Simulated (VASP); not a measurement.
# Br (Cmce) in VASP: single point with r2SCAN0

Aim: the single point of Br with r2SCAN0.

Program: VASP 6.6.1. These are calculated values, not measurements. Logs are shortened: lines on timing, memory, paths and dates and some standing lists are left out, and cuts for length are marked.

### 1 The cell of the first run

It takes space group Cmce (No. 64, orthorhombic). The conventional cell has a = 7.118 Å, b = 4.250 Å, c = 8.762 Å, α = 90.00°, β = 90.00°, γ = 90.00°. Br (site symmetry m) has 3 Br at 2.35 to 3.17 Å within 3.2 Å.

### 2 Single point, r2SCAN0

The input, POSCAR:

```
Br
1.0
    3.5591087578     -2.1251338198      0.0000000000
    3.5591087578      2.1251338198      0.0000000000
    0.0000000000      0.0000000000      8.7621330122
Br
4
Direct
    0.8603641178      0.1396358822      0.1158474818
    0.6396358822      0.3603641178      0.6158474818
    0.1396358822      0.8603641178      0.8841525182
    0.3603641178      0.6396358822      0.3841525182
```

The input, INCAR.step1:

```
SYSTEM = Br
ALGO     = Normal         ! electronic algorithm
EDIFF    = 1E-5           ! SCF threshold, eV
ENCUT    = 520            ! plane-wave cutoff, eV
GGA      = PE             ! functional
ISIF     = 2              ! what is computed and relaxed
ISMEAR   = -1             ! smearing method
LASPH    = .TRUE.         ! aspherical terms in the spheres
LCHARG   = .FALSE.        ! write CHGCAR
LREAL    = .FALSE.        ! projectors in reciprocal space
LUSENCCL = .FALSE.      
LWAVE    = .TRUE.         ! write WAVECAR
NBANDS   = 22             ! bands
NELM     = 100            ! most SCF steps
PREC     = Accurate       ! precision mode
SIGMA    = 0.01           ! smearing width, eV
```

The input, INCAR.step2:

```
SYSTEM = Br
AEXX     = 0.25           ! exact-exchange fraction
ALGO     = Normal         ! electronic algorithm
EDIFF    = 1E-6           ! SCF threshold, eV
ENCUT    = 520            ! plane-wave cutoff, eV
ISIF     = 2              ! what is computed and relaxed
ISMEAR   = -1             ! smearing method
ISTART   = 1            
LASPH    = .TRUE.         ! aspherical terms in the spheres
LCHARG   = .FALSE.        ! write CHGCAR
LHFCALC  = .TRUE.         ! exact exchange
LMIXTAU  = .TRUE.       
LREAL    = .FALSE.        ! projectors in reciprocal space
LUSENCCL = .FALSE.      
LWAVE    = .FALSE.        ! write WAVECAR
METAGGA  = R2SCAN         ! meta-GGA
NBANDS   = 22             ! bands
NELM     = 100            ! most SCF steps
PREC     = Accurate       ! precision mode
PRECFOCK = Normal       
SIGMA    = 0.01           ! smearing width, eV
```

The input, KPOINTS:

```
k-points
0
G
  5 5 2
  0 0 0
```

Potentials or basis: VASP PAW PBE potentials, release 64 (Br).

Launch:

```console
cat potpaw_PBE.64/Br/POTCAR > POTCAR
cp INCAR.step1 INCAR
mpirun -np 1 vasp_std > vasp.out
cp INCAR.step2 INCAR
mpirun -np 1 vasp_std > vasp.out
```

OUTCAR:

```text
SYSTEM = Br
   AEXX = 0.25
   EDIFF = 1E-6
   ENCUT = 520
   ISIF = 2
   ISMEAR = -1
   ISTART = 1
   LASPH = .TRUE.
   LHFCALC = .TRUE.
   LREAL = .FALSE.
   METAGGA = R2SCAN
   NELM = 100
   PREC = Accurate
   PRECFOCK = Normal

 ion  position               nearest neighbor table
   1  0.860  0.140  0.116-   3 2.35
   2  0.640  0.360  0.616-   4 2.35
   3  0.140  0.860  0.884-   1 2.35
   4  0.360  0.640  0.384-   2 2.35

  LATTYP: Found a base centered orthorhombic cell.
 ALAT       =     4.2502676396
 B/A-ratio  =     1.6747692426
 C/A-ratio  =     2.0615485318

  Lattice vectors:

 A1 = (  -3.5591087578,  -2.1251338198,   0.0000000000)
 A2 = (   3.5591087578,  -2.1251338198,   0.0000000000)
 A3 = (   0.0000000000,   0.0000000000,   8.7621330122)

Analysis of symmetry for initial positions (statically):
=====================================================================
 Subroutine PRICEL returns:
 Original cell was already a primitive cell.

 Routine SETGRP: Setting up the symmetry group for a
 base centered orthorhombic supercell.

 Subroutine GETGRP returns: Found  8 space group operations
 (whereof  4 operations were pure point group operations)
 out of a pool of  8 trial point group operations.

The static configuration has the point symmetry C_2h.
 The point group associated with its full space group is D_2h.

Analysis of symmetry for dynamics (positions and initial velocities):
=====================================================================
 Subroutine PRICEL returns:
 Original cell was already a primitive cell.

 Routine SETGRP: Setting up the symmetry group for a
 base centered orthorhombic supercell.

 Subroutine GETGRP returns: Found  8 space group operations
 (whereof  4 operations were pure point group operations)
 out of a pool of  8 trial point group operations.

The dynamic configuration has the point symmetry C_2h.
 The point group associated with its full space group is D_2h.

 Subroutine INISYM returns: Found  8 space group operations
 (whereof  4 operations are pure point group operations),
 and found     1 'primitive' translations

----------------------------------------------------------------------------------------

                                     Primitive cell

  volume of cell :     132.5462

  direct lattice vectors                    reciprocal lattice vectors
     3.559108758 -2.125133820  0.000000000     0.140484608 -0.235279301  0.000000000
     3.559108758  2.125133820  0.000000000     0.140484608  0.235279301 -0.000000000
     0.000000000  0.000000000  8.762133012    -0.000000000  0.000000000  0.114127462

  length of vectors
     4.145292378  4.145292378  8.762133012     0.274029697  0.274029697  0.114127462

  position of ions in fractional coordinates (direct lattice)
     0.860364118  0.139635882  0.115847482
     0.639635882  0.360364118  0.615847482
     0.139635882  0.860364118  0.884152518
     0.360364118  0.639635882  0.384152518

  ion indices of the primitive-cell ions
   primitive index   ion index
                 1           1
                 2           2
                 3           3
                 4           4

----------------------------------------------------------------------------------------

 KPOINTS: k-points

Automatic generation of k-mesh.
 Grid dimensions read from file:
 generate k-points for:    5    5    2

 Generating k-lattice:

  Cartesian coordinates                     Fractional coordinates (reciprocal lattice)
     0.028096922 -0.047055860  0.000000000     0.200000000  0.000000000  0.000000000
     0.028096922  0.047055860 -0.000000000     0.000000000  0.200000000  0.000000000
    -0.000000000  0.000000000  0.057063731     0.000000000  0.000000000  0.500000000

  Length of vectors
     0.054805939  0.054805939  0.057063731

  Shift w.r.t. Gamma in fractional coordinates (k-lattice)
     0.000000000  0.000000000  0.000000000

 Subroutine IBZKPT returns following result:
 ===========================================

 Found     18 irreducible k-points:

 Following reciprocal coordinates:
            Coordinates               Weight
  0.000000  0.000000  0.000000      1.000000
  0.200000  0.000000  0.000000      4.000000
  0.400000  0.000000  0.000000      4.000000
  0.200000  0.200000  0.000000      2.000000
  0.400000  0.200000  0.000000      4.000000
 -0.400000  0.200000  0.000000      4.000000
[... 10 lines left out ...]
  0.400000  0.400000  0.500000      2.000000
 -0.400000  0.400000  0.500000      2.000000
   k-points           NKPTS =     18   k-points in BZ     NKDIM =     50   number of bands    NBANDS=     22
   number of dos      NEDOS =    301   number of ions     NIONS =      4
   total plane-waves  NPLWV =  71680
   dimension x,y,z NGX =    32 NGY =   32 NGZ =   70
   dimension x,y,z NGXF=    64 NGYF=   64 NGZF=  140
   ions per type =               4
   NGX,Y,Z   is equivalent  to a cutoff of  12.83, 12.83, 13.28 a.u.
   NGXF,Y,Z  is equivalent  to a cutoff of  25.67, 25.67, 26.56 a.u.
 SYSTEM =  Br
   PREC   = accura    normal or accurate (medium, high low for compatibility)
   ISTART =      1    job   : 0-new  1-cont  2-samecut
   ICHARG =      0    charge: 1-file 2-atom 10-const
   ISPIN  =      1    spin polarized calculation?
   LNONCOLLINEAR =      F non collinear calculations
   LSORBIT =      F    spin-orbit coupling
   LASPH  =      T    aspherical Exc in radial PAW
   ENCUT  =  520.0 eV  38.22 Ry    6.18 a.u.   7.71  7.71 16.29*2*pi/ulx,y,z
   NELM   =    100;   NELMIN=  2; NELMDL=  0     # of ELM steps
   EDIFF  = 0.1E-05   stopping-criterion for ELM
   LREAL  =      F    real-space projection
   EDIFFG = 0.1E-04   stopping-criterion for IOM
   NSW    =      0    number of steps for IOM
   IBRION =     -1    ionic relax: 0-MD 1-quasi-New 2-CG
   NFREE  =      0    steps in history (QN), initial steepest desc. (CG)
   ISIF   =      2    stress and relaxation
   ISYM   =      3    0-nonsym 1-usesym 2-fastsym
   POTIM  = 0.5000    time-step for ionic-motion
   TEBEG  =    0.0;   TEEND  =   0.0 temperature during run
   PSTRESS=    0.0 pullay stress
   NELECT =      28.0000    total number of electrons
   NUPDOWN=      -1.0000    fix difference up-down
   EMIN   =  10.00;   EMAX   =-10.00  energy-range for DOS
   EFERMI =   0.00;   METHOD = LEGACY
   ISMEAR =    -1;   SIGMA  =   0.01  broadening in eV -4-tet -1-fermi 0-gaus
   EFERMI_NEDOS =   21; number of points for ismear=-14 and -15
   IALGO  =     38    algorithm
   IMIX   =      1    mixing-type and parameters
     AMIX     =   0.40;   BMIX     =  1.00
     AMIX_MAG =   1.60;   BMIX_MAG =  1.00
  volume/ion in A,a.u.               =      33.14       223.62
  Fermi-wavevector in a.u.,A,eV,Ry     =   0.975001  1.842485 12.934064  0.950627
  Thomas-Fermi vector in A             =   2.105506
   LORBIT       =      0    0 simple, 1 ext, 2 COOP (PROOUT), +10 PAW based schemes
   METAGGA = R2SCAN    functional components
   LHFCALC =     T    Hartree Fock is set to
   PRECFOCK=normal    Normal, Fast or Accurate (Low or Medium for compatibility)
   ENCUT4O =  -1.0   cutoff for four orbital integrals eV
   NKREDX  =     1    reduce k-point grid by
   NKREDY  =     1    reduce k-point grid by
   NKREDZ  =     1    reduce k-point grid by
   AEXX    =    0.2500 exact exchange contribution
   HFSCREEN=    0.0000 screening length (either q_TF or 0.3 A-1)
   HFSCREENC=   0.0000 screening length for correlation (either q_TF or 0.3 A-1)
   ENCUTFOCK=  -1.0 apply spherical cutoff to Coloumb kernel
   IVDW    =     0    specifies the selected vdW correction
   LEPSILON=     F    determine dielectric tensor
   LRPA    =     F    only Hartree local field effects (RPA)
 non-spin polarized calculation
  energy-cutoff  :      520.00
  volume of cell :      132.55
 maximum number of plane-waves:      3588
  NGX = 24; NGY = 24; NGZ = 50

 number of electron      28.0000001 magnetization

 Free energy of the ion-electron system (eV)
  ---------------------------------------------------
  ext. energy  EPLUGINS =         0.00000000
  ---------------------------------------------------
  free energy    TOTEN  =       -45.73379573 eV

  energy without entropy =      -45.73379573  energy(sigma->0) =      -45.73379573

 E-fermi :  -1.3593     XC(G=0):  -6.6035

 val. band max:       -1.6294925400   @ k =   0.0000   0.0000   0.0000
 cond. band min:       1.8955288286   @ k =   0.0000   0.0000   0.0000
 fundamental gap:      3.5250213686
 Fermi energy:        -1.3593336393

 k-point     1 :       0.0000    0.0000    0.0000
  band No.  band energies     occupation
      1     -19.1367      2.00000
      2     -18.5676      2.00000
      3     -16.4538      2.00000
      4     -15.3187      2.00000
      5      -6.8577      2.00000
      6      -5.2583      2.00000
[... 14 lines left out ...]
     21      10.3997      0.00000
     22      10.8032      0.00000

 k-point     2 :       0.2000    0.0000    0.0000
  band No.  band energies     occupation
      1     -19.0122      2.00000
      2     -18.5394      2.00000
      3     -16.3496      2.00000
      4     -15.4406      2.00000
      5      -6.8611      2.00000
      6      -5.6817      2.00000
[... 14 lines left out ...]
     21       9.7320      0.00000
     22      10.3992      0.00000

 k-point     3 :       0.4000    0.0000    0.0000
  band No.  band energies     occupation
      1     -18.7400      2.00000
      2     -18.5507      2.00000
      3     -16.0848      2.00000
      4     -15.7448      2.00000
      5      -6.9016      2.00000
      6      -6.5435      2.00000
[... 14 lines left out ...]
     21      10.7057      0.00000
     22      11.6611      0.00000
[... 326 lines left out ...]
 k-point    17 :       0.4000    0.4000    0.5000
  band No.  band energies     occupation
      1     -18.7247      2.00000
      2     -18.7247      2.00000
      3     -15.7614      2.00000
      4     -15.7614      2.00000
      5      -6.1433      2.00000
      6      -6.1433      2.00000
[... 14 lines left out ...]
     21      10.0792      0.00000
     22      10.0792      0.00000

 k-point    18 :      -0.4000    0.4000    0.5000
  band No.  band energies     occupation
      1     -18.6627      2.00000
      2     -18.6627      2.00000
      3     -15.7998      2.00000
      4     -15.7998      2.00000
      5      -6.3035      2.00000
      6      -6.3035      2.00000
[... 14 lines left out ...]
     21      10.3598      0.00000
     22      10.3598      0.00000

------------------------ aborting loop because EDIFF is reached ----------------------------------------

  FORCE on cell =-STRESS in cart. coord.  units (eV):
  Direction    XX          YY          ZZ          XY          YZ          ZX
  --------------------------------------------------------------------------------------
  -------------------------------------------------------------------------------------
  Total       -0.0684764     -0.3850558     -1.7690268      0.0000000      0.0000000      0.0000000
  in kB       -0.8277209     -4.6544344    -21.3834424      0.0000000      0.0000000      0.0000000
  external PRESSURE =      -8.9551992 kB  Pullay stress =       0.0000000 kB

 VOLUME and BASIS-vectors are now :
 -----------------------------------------------------------------------------
  energy-cutoff  :      520.00
  volume of cell :      132.55
      direct lattice vectors                 reciprocal lattice vectors
     3.559108758 -2.125133820  0.000000000     0.140484608 -0.235279301  0.000000000
     3.559108758  2.125133820  0.000000000     0.140484608  0.235279301 -0.000000000
     0.000000000  0.000000000  8.762133012    -0.000000000  0.000000000  0.114127462

 POSITION                                       TOTAL-FORCE (eV/Angst)
 -----------------------------------------------------------------------------------
      3.55911     -1.53164      1.01507         0.000000     -0.320635     -0.602859
      3.55911     -0.59349      5.39614         0.000000      0.320635     -0.602859
      3.55911      1.53164      7.74706         0.000000      0.320635      0.602859
      3.55911      0.59349      3.36600         0.000000     -0.320635      0.602859
 -----------------------------------------------------------------------------------
    total drift:                                0.000000     -0.000000     -0.000000

  FREE ENERGIE OF THE ION-ELECTRON SYSTEM (eV)
  ---------------------------------------------------
  free  energy   TOTEN  =       -45.7337957269 eV

  energy  without entropy=      -45.7337957269  energy(sigma->0) =      -45.73379573
```

Wall time 3.4 min (1 × NVIDIA H100 80GB with 1 thread of Intel Xeon Platinum 8481C at 2.70GHz (Sapphire Rapids), shared host); peak memory 1.2 GiB.

What came out:

| Quantity | Value |
| --- | --- |
| Free energy | -45.7338 eV |
| Pressure | -0.9 GPa |
| Largest force | 0.683 eV/Å |
| Band gap on the k mesh | 3.52 eV |

Forces in eV/Å, atoms in the order of the input:
```
Br   0.000 -0.321 -0.603
Br   0.000  0.321 -0.603
Br   0.000  0.321  0.603
Br   0.000 -0.321  0.603
```

Stress tensor (GPa, compression positive):
```
-0.08  0.00  0.00
 0.00 -0.47  0.00
 0.00  0.00 -2.14
```

Caveat: the PAW data sets were made with another functional, which shifts forces and pressure a little. A k mesh can miss the band edges.
